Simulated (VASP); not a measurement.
# HCl (Imm2) in VASP: single point with PBE+D3(BJ)

Aim: the single point of HCl with PBE+D3(BJ).

Program: VASP 6.6.1. These are calculated values, not measurements. Logs are shortened: lines on timing, memory, paths and dates and some standing lists are left out, and cuts for length are marked.

## 1. The cell of the first run

It takes space group Imm2 (No. 44, orthorhombic). Conventional cell: a = 4.251 Å, b = 5.748 Å, c = 4.344 Å, α = 90.00°, β = 90.00°, γ = 90.00°. H (site symmetry mm2) has 1 Cl at 1.28 Å within 1.7 Å. Cl (site symmetry mm2) has 1 H at 1.28 Å within 1.7 Å.

## 2. Single point, PBE+D3(BJ)

File INCAR:

```
  PREC = Accurate
  ENCUT = 520
  EDIFF = 1E-6
  ISMEAR = 0
  SIGMA = 0.1
  LREAL = Auto
  LASPH = T
  NELM = 100
  ALGO = Fast
  ISIF = 2
  LWAVE = F
  LCHARG = T
  GGA = PE
  IVDW = 12
  LELF = T
  LVHAR = T
  NBANDS = 46
  ISYM = 0
```

File KPOINTS:

```
Automatic mesh
0
Gamma
  2 2 2
  0.5 0.5 0.5
```

File POSCAR:

```
HCl
1.0
    4.2507380000      5.7483620000     -4.3438080000
    4.2507380000     -5.7483620000      4.3438080000
   -4.2507380000     -5.7483620000     -4.3438080000
H Cl
8 8
Direct
    0.6567380000      0.0000000000      0.1567380000
    0.1567380000      0.0000000000      0.1567380000
    0.6567380000      0.5000000000      0.1567380000
    0.1567380000      0.5000000000      0.1567380000
    0.6567380000      0.0000000000      0.6567380000
    0.1567380000      0.0000000000      0.6567380000
    0.6567380000      0.5000000000      0.6567380000
    0.1567380000      0.5000000000      0.6567380000
    0.5092620000      0.0000000000      0.0092620000
    0.0092620000      0.0000000000      0.0092620000
    0.5092620000      0.5000000000      0.0092620000
    0.0092620000      0.5000000000      0.0092620000
    0.5092620000      0.0000000000      0.5092620000
    0.0092620000      0.0000000000      0.5092620000
    0.5092620000      0.5000000000      0.5092620000
    0.0092620000      0.5000000000      0.5092620000
```

Potentials or basis: VASP PAW PBE potentials, release 64 (H, Cl).

Started as:

```bash
$ cat potpaw_PBE.64/H/POTCAR potpaw_PBE.64/Cl/POTCAR > POTCAR
$ mpirun -np 1 vasp_std > vasp.out
```

OUTCAR:

```text
PREC = Accurate
   ENCUT = 520
   EDIFF = 1E-6
   ISMEAR = 0
   LREAL = Auto
   LASPH = T
   NELM = 100
   ISIF = 2
   GGA = PE
   IVDW = 12
   ISYM = 0
 IVDW          = 12

 ion  position               nearest neighbor table
   1  0.657  0.000  0.157-   9 1.28
   2  0.157  0.000  0.157-  10 1.28
   3  0.657  0.500  0.157-  11 1.28
   4  0.157  0.500  0.157-  12 1.28
   5  0.657  0.000  0.657-  13 1.28
   6  0.157  0.000  0.657-  14 1.28
[... 8 lines left out ...]
  15  0.509  0.500  0.509-   7 1.28
  16  0.009  0.500  0.509-   8 1.28

IMPORTANT INFORMATION: All symmetrisations will be switched off!
NOSYMM: (Re-)initialisation of all symmetry stuff for point group C_1.

----------------------------------------------------------------------------------------

                                     Primitive cell

  volume of cell :     424.5600

  direct lattice vectors                    reciprocal lattice vectors
     4.250738000  5.748362000 -4.343808000     0.117626633  0.000000000 -0.115106377
     4.250738000 -5.748362000  4.343808000     0.117626633 -0.086981300  0.000000000
    -4.250738000 -5.748362000 -4.343808000     0.000000000 -0.086981300 -0.115106377

  length of vectors
     8.365471127  8.365471127  8.365471127     0.164576738  0.146293443  0.144274823

  position of ions in fractional coordinates (direct lattice)
     0.656738000  0.000000000  0.156738000
     0.156738000  0.000000000  0.156738000
     0.656738000  0.500000000  0.156738000
     0.156738000  0.500000000  0.156738000
     0.656738000  0.000000000  0.656738000
     0.156738000  0.000000000  0.656738000
[... 8 lines left out ...]
     0.509262000  0.500000000  0.509262000
     0.009262000  0.500000000  0.509262000

  ion indices of the primitive-cell ions
   primitive index   ion index
                 1           1
                 2           2
                 3           3
                 4           4
                 5           5
                 6           6
[... 8 lines left out ...]
                15          15
                16          16

----------------------------------------------------------------------------------------

 KPOINTS: Automatic mesh

Automatic generation of k-mesh.
 Grid dimensions read from file:
 generate k-points for:    2    2    2

 Generating k-lattice:

  Cartesian coordinates                     Fractional coordinates (reciprocal lattice)
     0.058813317  0.000000000 -0.057553188     0.500000000  0.000000000 -0.000000000
     0.058813317 -0.043490650  0.000000000     0.000000000  0.500000000  0.000000000
     0.000000000 -0.043490650 -0.057553188    -0.000000000  0.000000000  0.500000000

  Length of vectors
     0.082288369  0.073146721  0.072137411

  Shift w.r.t. Gamma in fractional coordinates (k-lattice)
     0.500000000  0.500000000  0.500000000

 Subroutine IBZKPT returns following result:
 ===========================================

 Found      4 irreducible k-points:

 Following reciprocal coordinates:
            Coordinates               Weight
  0.250000  0.250000  0.250000      2.000000
 -0.250000  0.250000  0.250000      2.000000
  0.250000 -0.250000  0.250000      2.000000
 -0.250000 -0.250000  0.250000      2.000000
   k-points           NKPTS =      4   k-points in BZ     NKDIM =      4   number of bands    NBANDS=     46
   number of dos      NEDOS =    301   number of ions     NIONS =     16
   total plane-waves  NPLWV = 262144
   dimension x,y,z NGX =    64 NGY =   64 NGZ =   64
   dimension x,y,z NGXF=   128 NGYF=  128 NGZF=  128
   ions per type =               8   8
   NGX,Y,Z   is equivalent  to a cutoff of  12.72, 12.72, 12.72 a.u.
   NGXF,Y,Z  is equivalent  to a cutoff of  25.44, 25.44, 25.44 a.u.
 SYSTEM =  unknown system
   PREC   = accura    normal or accurate (medium, high low for compatibility)
   ISTART =      0    job   : 0-new  1-cont  2-samecut
   ICHARG =      2    charge: 1-file 2-atom 10-const
   ISPIN  =      1    spin polarized calculation?
   LNONCOLLINEAR =      F non collinear calculations
   LSORBIT =      F    spin-orbit coupling
   LASPH  =      T    aspherical Exc in radial PAW
   ENCUT  =  520.0 eV  38.22 Ry    6.18 a.u.  15.55 15.55 15.55*2*pi/ulx,y,z
   NELM   =    100;   NELMIN=  2; NELMDL= -5     # of ELM steps
   EDIFF  = 0.1E-05   stopping-criterion for ELM
   LREAL  =      T    real-space projection
   EDIFFG = 0.1E-04   stopping-criterion for IOM
   NSW    =      0    number of steps for IOM
   IBRION =     -1    ionic relax: 0-MD 1-quasi-New 2-CG
   NFREE  =      0    steps in history (QN), initial steepest desc. (CG)
   ISIF   =      2    stress and relaxation
   ISYM   =      0    0-nonsym 1-usesym 2-fastsym
   POTIM  = 0.5000    time-step for ionic-motion
   TEBEG  =    0.0;   TEEND  =   0.0 temperature during run
   PSTRESS=    0.0 pullay stress
   NELECT =      64.0000    total number of electrons
   NUPDOWN=      -1.0000    fix difference up-down
   EMIN   =  10.00;   EMAX   =-10.00  energy-range for DOS
   EFERMI =   0.00;   METHOD = LEGACY
   ISMEAR =     0;   SIGMA  =   0.10  broadening in eV -4-tet -1-fermi 0-gaus
   EFERMI_NEDOS =   21; number of points for ismear=-14 and -15
   IALGO  =     68    algorithm
   IMIX   =      4    mixing-type and parameters
     AMIX     =   0.40;   BMIX     =  1.00
     AMIX_MAG =   1.60;   BMIX_MAG =  1.00
  volume/ion in A,a.u.               =      26.53       179.07
  Fermi-wavevector in a.u.,A,eV,Ry     =   0.871275  1.646471 10.328451  0.759120
  Thomas-Fermi vector in A             =   1.990359
   LORBIT       =      0    0 simple, 1 ext, 2 COOP (PROOUT), +10 PAW based schemes
   GGA     = PE    functional components
   LHFCALC =     F    Hartree Fock is set to
   AEXX    =    0.0000 exact exchange contribution
   IVDW    =    12    specifies the selected vdW correction
   LEPSILON=     F    determine dielectric tensor
   LRPA    =     F    only Hartree local field effects (RPA)
 non-spin polarized calculation
 RMM-DIIS sequential band-by-band and
 Gauss-broadening in eV      SIGMA  =   0.10
  energy-cutoff  :      520.00
  volume of cell :      424.56
 maximum number of plane-waves:     11448
 NGX is ok and might be reduce to    64
   NGX = 31   NGY = 31   NGZ = 31

 number of electron      63.9999998 magnetization

 Free energy of the ion-electron system (eV)
  ---------------------------------------------------
  ext. energy  EPLUGINS =         0.00000000
  ---------------------------------------------------
  free energy    TOTEN  =       -49.20973812 eV

  energy without entropy =      -49.20973812  energy(sigma->0) =      -49.20973812

 E-fermi :  -3.4164     XC(G=0):  -6.0544

 val. band max:       -3.9189227129   @ k =   0.2500  -0.2500   0.2500
 cond. band min:       1.5786792434   @ k =  -0.2500   0.2500   0.2500
 fundamental gap:      5.4976019563
 Fermi energy:        -3.4163861640

 k-point     1 :       0.2500    0.2500    0.2500
  band No.  band energies     occupation
      1     -17.5127      2.00000
      2     -17.5127      2.00000
      3     -17.5127      2.00000
      4     -17.5127      2.00000
      5     -17.4496      2.00000
      6     -17.4496      2.00000
[... 36 lines left out ...]
     43       5.2817      0.00000
     44       5.2819      0.00000

 k-point     2 :      -0.2500    0.2500    0.2500
  band No.  band energies     occupation
      1     -17.5901      2.00000
      2     -17.4969      2.00000
      3     -17.4969      2.00000
      4     -17.4662      2.00000
      5     -17.4641      2.00000
      6     -17.4641      2.00000
[... 36 lines left out ...]
     43       5.1861      0.00000
     44       5.3914      0.00000

 k-point     3 :       0.2500   -0.2500    0.2500
  band No.  band energies     occupation
      1     -17.5594      2.00000
      2     -17.4962      2.00000
      3     -17.4962      2.00000
      4     -17.4662      2.00000
      5     -17.4662      2.00000
      6     -17.4653      2.00000
[... 36 lines left out ...]
     43       5.0028      0.00000
     44       5.0030      0.00000

 k-point     4 :      -0.2500   -0.2500    0.2500
  band No.  band energies     occupation
      1     -17.5750      2.00000
      2     -17.5124      2.00000
      3     -17.5124      2.00000
      4     -17.4505      2.00000
      5     -17.4496      2.00000
      6     -17.4496      2.00000
[... 36 lines left out ...]
     43       5.4392      0.00000
     44       5.5460      0.00000
 [bands above 44 left out]

------------------------ aborting loop because EDIFF is reached ----------------------------------------

 Edisp (eV)   -0.90362

 E8    (eV) :    -0.2611

  FORCE on cell =-STRESS in cart. coord.  units (eV):
  Direction    XX          YY          ZZ          XY          YZ          ZX
  --------------------------------------------------------------------------------------
  -------------------------------------------------------------------------------------
  Total      -1.09400    -1.81574     1.29066     0.00000    -0.00000    -0.00001
  in kB      -4.12846    -6.85211     4.87060     0.00001    -0.00001    -0.00003
  external pressure =       -2.04 kB  Pullay stress =        0.00 kB

 VOLUME and BASIS-vectors are now :
 -----------------------------------------------------------------------------
  energy-cutoff  :      520.00
  volume of cell :      424.56
      direct lattice vectors                 reciprocal lattice vectors
     4.250738000  5.748362000 -4.343808000     0.117626633  0.000000000 -0.115106377
     4.250738000 -5.748362000  4.343808000     0.117626633 -0.086981300  0.000000000
    -4.250738000 -5.748362000 -4.343808000     0.000000000 -0.086981300 -0.115106377

 POSITION                                       TOTAL-FORCE (eV/Angst)
 -----------------------------------------------------------------------------------
      2.12537      2.87418     -3.53358         0.000002      0.000001     -0.152410
      0.00000      0.00000     -1.36168        -0.000000      0.000001     -0.152408
      4.25074      0.00000     -1.36168         0.000000      0.000000     -0.152406
      2.12537     -2.87418      0.81022        -0.000002      0.000001     -0.152407
      0.00000      0.00000     -5.70549        -0.000000      0.000002     -0.152408
     -2.12537     -2.87418     -3.53358        -0.000002      0.000004     -0.152407
[... 8 lines left out ...]
      2.12537     -2.87418     -2.25237        -0.000006     -0.000002      0.152429
      0.00000     -5.74836     -0.08046         0.000007     -0.000020      0.152396
 -----------------------------------------------------------------------------------
    total drift:                               -0.000003     -0.000021      0.007709

  FREE ENERGIE OF THE ION-ELECTRON SYSTEM (eV)
  ---------------------------------------------------
  free  energy   TOTEN  =       -50.1133556930 eV

  energy  without entropy=      -50.1133556930  energy(sigma->0) =      -50.11335569
```

Wall time 62 s (1 thread of Intel Xeon 6975P-C (Granite Rapids), shared host); peak memory 0.54 GiB.

Results:

- Free energy: -50.1134 eV
- Pressure: -0.2 GPa
- Largest force: 0.152 eV/Å
- Band gap on the k mesh: 5.50 eV
- Dispersion energy per atom: -0.056 eV

Forces on the atoms (eV/Å):
```
H    0.000  0.000 -0.152
H    0.000  0.000 -0.152
H    0.000  0.000 -0.152
H    0.000  0.000 -0.152
H    0.000  0.000 -0.152
H    0.000  0.000 -0.152
H    0.000  0.000 -0.152
H    0.000  0.000 -0.152
Cl   0.000  0.000  0.152
Cl   0.000  0.000  0.152
Cl   0.000  0.000  0.152
Cl   0.000  0.000  0.152
Cl   0.000  0.000  0.152
Cl   0.000  0.000  0.152
Cl   0.000  0.000  0.152
Cl   0.000  0.000  0.152
```

Caveat: a shifted mesh leaves out Γ, where band edges can lie. A k mesh can miss the band edges.
